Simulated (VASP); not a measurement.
# Te3As2 (C2/m) in VASP: single point with r2SCAN

Aim: the single point of Te3As2 with r2SCAN.

All numbers are computed with VASP 6.6.1; they aren't measurements. Logs are shortened: lines on timing, memory, paths and dates and some standing lists are left out, and cuts for length are marked.

### 1 The cell of the first run

The structure is monoclinic, space group C2/m (No. 12). The conventional cell has a = 14.491 Å, b = 4.058 Å, c = 9.994 Å, α = 90.00°, β = 95.06°, γ = 90.00°. Within 3.6 Å of As (site symmetry m) lie 5 Te at 2.67 to 3.29 Å and 1 As at 3.58 Å. As (site symmetry m) has 6 Te at 2.81 to 3.01 Å and 6 As at 3.84 to 4.06 Å within 4.1 Å. Within 3.9 Å of Te (site symmetry m) lie 3 As at 2.75 to 3.01 Å and 3 Te at 3.72 to 3.80 Å. Within 3.5 Å of Te (site symmetry m) lie 5 As at 2.67 to 3.29 Å. Within 4.2 Å of Te (site symmetry m) lie 3 As at 2.81 to 2.85 Å and 12 Te at 3.77 to 4.20 Å.

### 2 Single point, r2SCAN

File POSCAR:

```
Te3As2
1.0
    0.0000000000      4.0582570000      0.0000000000
    7.2457310000     -2.0291280000      0.0000000000
    0.8814150000      0.0000000000     -9.9545750000
As Te
4 6
Direct
    0.6129000000      0.2258000000      0.5596000000
    0.3871000000      0.7742000000      0.4404000000
    0.2010000000      0.4020000000      0.8592000000
    0.7990000000      0.5980000000      0.1408000000
    0.0289000000      0.0578000000      0.7116000000
    0.9711000000      0.9422000000      0.2884000000
    0.7780000000      0.5560000000      0.6594000000
    0.2220000000      0.4440000000      0.3406000000
    0.3747000000      0.7494000000      0.9637000000
    0.6253000000      0.2506000000      0.0363000000
```

File INCAR.step1:

```
PREC     = Accurate       # precision mode
ENCUT    = 520            # plane-wave cutoff, eV
ISMEAR   = -1             # smearing method
SIGMA    = 0.1            # smearing width, eV
LREAL    = F              # projectors in reciprocal space
LASPH    = T              # aspherical terms in the spheres
NELM     = 80             # most SCF steps
NBANDS   = 39             # bands
GGA      = PE             # functional
ALGO     = Normal         # electronic algorithm
EDIFF    = 1E-4           # SCF threshold, eV
LWAVE    = T              # write WAVECAR
LCHARG   = F              # write CHGCAR
```

File INCAR.step2:

```
PREC     = Accurate       # precision mode
ENCUT    = 520            # plane-wave cutoff, eV
EDIFF    = 1E-7           # SCF threshold, eV
ISMEAR   = -1             # smearing method
SIGMA    = 0.1            # smearing width, eV
LREAL    = F              # projectors in reciprocal space
LASPH    = T              # aspherical terms in the spheres
NELM     = 80             # most SCF steps
ALGO     = Normal         # electronic algorithm
ISIF     = 2              # what is computed and relaxed
LWAVE    = F              # write WAVECAR
LCHARG   = T              # write CHGCAR
METAGGA  = R2SCAN         # meta-GGA
LMIXTAU  = T            
LELF     = T              # ELF
LVHAR    = T            
NBANDS   = 39             # bands
ISTART   = 1
```

File KPOINTS:

```
Automatic mesh
0
Gamma
  7 7 3
```

Potentials or basis: VASP PAW PBE potentials, release 64 (As, Te).

Launch:

```console
> cat potpaw_PBE.64/As/POTCAR potpaw_PBE.64/Te/POTCAR > POTCAR
> cp INCAR.step1 INCAR
> mpirun -np 1 vasp_std > vasp.out
> cp INCAR.step2 INCAR
> mpirun -np 1 vasp_std > vasp.out
```

OUTCAR:

```text
PREC = Accurate
   ENCUT = 520
   EDIFF = 1E-7
   ISMEAR = -1
   LREAL = F
   LASPH = T
   NELM = 80
   ISIF = 2
   METAGGA = R2SCAN
   ISTART = 1

 ion  position               nearest neighbor table
   1  0.613  0.226  0.560-   7 2.67   5 2.75   5 2.75   8 3.29   8 3.29
   2  0.387  0.774  0.440-   8 2.67   6 2.75   6 2.75   7 3.29   7 3.29
   3  0.201  0.402  0.859-   9 2.81  10 2.85  10 2.85   7 2.99   7 2.99   5 3.01
   4  0.799  0.598  0.141-  10 2.81   9 2.85   9 2.85   8 2.99   8 2.99   6 3.01
   5  0.029  0.058  0.712-   1 2.75   1 2.75   3 3.01
   6  0.971  0.942  0.288-   2 2.75   2 2.75   4 3.01
   7  0.778  0.556  0.659-   1 2.67   3 2.99   3 2.99   2 3.29   2 3.29
   8  0.222  0.444  0.341-   2 2.67   4 2.99   4 2.99   1 3.29   1 3.29
   9  0.375  0.749  0.964-   3 2.81   4 2.85   4 2.85
  10  0.625  0.251  0.036-   4 2.81   3 2.85   3 2.85

  LATTYP: Found a base centered monoclinic cell.
 ALAT       =    14.4914620000
 B/A-ratio  =     0.2800446911
 C/A-ratio  =     0.6896143876
 COS(beta)  =    -0.0881986466

  Lattice vectors:

 A1 = (  -7.2457310000,  -2.0291290000,   0.0000000000)
 A2 = (  -7.2457310000,   2.0291280000,   0.0000000000)
 A3 = (   0.8814150000,   0.0000000000,  -9.9545750000)

Analysis of symmetry for initial positions (statically):
=====================================================================
 Subroutine PRICEL returns:
 Original cell was already a primitive cell.

 Routine SETGRP: Setting up the symmetry group for a
 base centered monoclinic supercell.

 Subroutine GETGRP returns: Found  4 space group operations
 (whereof  4 operations were pure point group operations)
 out of a pool of  4 trial point group operations.

The static configuration has the point symmetry C_2h.

Analysis of symmetry for dynamics (positions and initial velocities):
=====================================================================
 Subroutine PRICEL returns:
 Original cell was already a primitive cell.

 Routine SETGRP: Setting up the symmetry group for a
 base centered monoclinic supercell.

 Subroutine GETGRP returns: Found  4 space group operations
 (whereof  4 operations were pure point group operations)
 out of a pool of  4 trial point group operations.

[... 120 lines left out ...]
   IBRION =     -1    ionic relax: 0-MD 1-quasi-New 2-CG
   NFREE  =      0    steps in history (QN), initial steepest desc. (CG)
   ISIF   =      2    stress and relaxation
   ISYM   =      2    0-nonsym 1-usesym 2-fastsym
   POTIM  = 0.5000    time-step for ionic-motion
   TEBEG  =    0.0;   TEEND  =   0.0 temperature during run
   PSTRESS=    0.0 pullay stress
   NELECT =      56.0000    total number of electrons
   NUPDOWN=      -1.0000    fix difference up-down
   EMIN   =  10.00;   EMAX   =-10.00  energy-range for DOS
   EFERMI =   0.00;   METHOD = LEGACY
   ISMEAR =    -1;   SIGMA  =   0.10  broadening in eV -4-tet -1-fermi 0-gaus
   EFERMI_NEDOS =   21; number of points for ismear=-14 and -15
   IALGO  =     38    algorithm
   IMIX   =      4    mixing-type and parameters
     AMIX     =   0.40;   BMIX     =  1.00
     AMIX_MAG =   1.60;   BMIX_MAG =  1.00
  volume/ion in A,a.u.               =      29.27       197.53
  Fermi-wavevector in a.u.,A,eV,Ry     =   0.943313  1.782604 12.107011  0.889840
  Thomas-Fermi vector in A             =   2.071009
   LORBIT       =      0    0 simple, 1 ext, 2 COOP (PROOUT), +10 PAW based schemes
   METAGGA = R2SCAN    functional components
   LHFCALC =     F    Hartree Fock is set to
   AEXX    =    0.0000 exact exchange contribution
   IVDW    =     0    specifies the selected vdW correction
   LEPSILON=     F    determine dielectric tensor
   LRPA    =     F    only Hartree local field effects (RPA)
 non-spin polarized calculation
  energy-cutoff  :      520.00
  volume of cell :      292.71
 maximum number of plane-waves:      7912
 NGX is ok and might be reduce to    30
   NGX = 15   NGY = 27   NGZ = 37

 number of electron      56.0000001 magnetization

 Free energy of the ion-electron system (eV)
  ---------------------------------------------------
  ext. energy  EPLUGINS =         0.00000000
  ---------------------------------------------------
  free energy    TOTEN  =      -211.23968438 eV

  energy without entropy =     -211.22814750  energy(sigma->0) =     -211.23391594

 E-fermi :   5.4926     XC(G=0):  -9.7333

 val. band max:        5.1707540715   @ k =   0.0000   0.0000   0.3333
 cond. band min:       5.7237938973   @ k =   0.0000   0.4286   0.3333
 fundamental gap:      0.5530398258
 Fermi energy:         5.4925601869

 k-point     1 :       0.0000    0.0000    0.0000
  band No.  band energies     occupation
      1      -9.1295      2.00000
      2      -8.1900      2.00000
      3      -8.0524      2.00000
      4      -6.8088      2.00000
      5      -6.3705      2.00000
      6      -6.1844      2.00000
[... 997 lines left out ...]
     38       8.1766      0.00000
     39       8.3714      0.00000

 [... further k-points ...]

------------------------ aborting loop because EDIFF is reached ----------------------------------------

  FORCE on cell =-STRESS in cart. coord.  units (eV):
  Direction    XX          YY          ZZ          XY          YZ          ZX
  --------------------------------------------------------------------------------------
  -------------------------------------------------------------------------------------
  Total       -1.2489929     -0.6016377     -0.2246170     -0.0000001     -0.0000000     -0.3523950
  in kB       -6.8363784     -3.2930714     -1.2294441     -0.0000005     -0.0000001     -1.9288384
  external PRESSURE =      -3.7862980 kB  Pullay stress =       0.0000000 kB

 VOLUME and BASIS-vectors are now :
 -----------------------------------------------------------------------------
  energy-cutoff  :      520.00
  volume of cell :      292.71
      direct lattice vectors                 reciprocal lattice vectors
     0.000000000  4.058257000  0.000000000     0.069006133  0.246411206  0.006110059
     7.245731000 -2.029128000  0.000000000     0.138012300  0.000000000  0.012220121
     0.881415000  0.000000000 -9.954575000     0.000000000  0.000000000 -0.100456323

 POSITION                                       TOTAL-FORCE (eV/Angst)
 -----------------------------------------------------------------------------------
      2.12933      2.02913     -5.57058         0.170798      0.000000     -0.077748
      5.99782      0.00000     -4.38399        -0.170798     -0.000000      0.077748
      3.67010      0.00000     -8.55297         0.146860      0.000000     -0.035319
      4.45705      2.02913     -1.40160        -0.146860     -0.000000      0.035319
      1.04602      0.00000     -7.08368         0.237741      0.000000      0.008885
      7.08113      2.02913     -2.87090        -0.237741     -0.000000     -0.008885
      4.60983      2.02913     -6.56405        -0.258018     -0.000000     -0.135554
      3.51731      0.00000     -3.39053         0.258018      0.000000      0.135554
      6.27937      0.00000     -9.59322        -0.350530     -0.000000     -0.129798
      1.84778      2.02913     -0.36135         0.350530      0.000000      0.129798
 -----------------------------------------------------------------------------------
    total drift:                                0.000000     -0.000000     -0.000000

  FREE ENERGIE OF THE ION-ELECTRON SYSTEM (eV)
  ---------------------------------------------------
  free  energy   TOTEN  =      -211.2396843812 eV

  energy  without entropy=     -211.2281474963  energy(sigma->0) =     -211.23391594
```

OSZICAR.step1:

```text
N       E                     dE             d eps       ncg     rms          rms(c)
DAV:   1     0.264961083956E+03    0.26496E+03   -0.21095E+04  3432   0.118E+03
DAV:   2    -0.130551423656E+02   -0.27802E+03   -0.26863E+03  4327   0.178E+02
DAV:   3    -0.370822131281E+02   -0.24027E+02   -0.23560E+02  4149   0.546E+01
DAV:   4    -0.376967284601E+02   -0.61452E+00   -0.61079E+00  4370   0.952E+00
DAV:   5    -0.377131299395E+02   -0.16401E-01   -0.16392E-01  4666   0.169E+00    0.140E+01
DAV:   6    -0.376650578783E+02    0.48072E-01   -0.69680E-02  4222   0.118E+00    0.876E+00
DAV:   7    -0.376573478454E+02    0.77100E-02   -0.12220E-01  4062   0.141E+00    0.589E-01
DAV:   8    -0.376563981784E+02    0.94967E-03   -0.13125E-02  4007   0.471E-01    0.368E-01
DAV:   9    -0.376564090647E+02   -0.10886E-04   -0.13532E-03  4456   0.135E-01    0.192E-01
DAV:  10    -0.376564325794E+02   -0.23515E-04   -0.23021E-04  2736   0.620E-02
   1 F= -.37656433E+02 E0= -.37646778E+02  d E =-.193091E-01
```

Run time: 18 min. Hardware: 1 thread of Intel Xeon 6975P-C (Granite Rapids), shared host; peak memory 0.63 GiB.

Results:

* Free energy: -211.2397 eV
* Pressure: -0.4 GPa
* Largest force: 0.374 eV/Å
* Band gap on the k mesh: 0.55 eV (least direct gap 0.59 eV)

Forces in eV/Å, atoms in the order of the input:
```
As   0.171  0.000 -0.078
As  -0.171  0.000  0.078
As   0.147  0.000 -0.035
As  -0.147  0.000  0.035
Te   0.238  0.000  0.009
Te  -0.238  0.000 -0.009
Te  -0.258  0.000 -0.136
Te   0.258  0.000  0.136
Te  -0.351  0.000 -0.130
Te   0.351  0.000  0.130
```

Caveat: semilocal functionals underestimate gaps, and a narrow one can read as zero; the PAW data sets were made with another functional, which shifts forces and pressure a little; spin-orbit coupling is left out, which moves the levels of the heavy elements. A k mesh can miss the band edges.
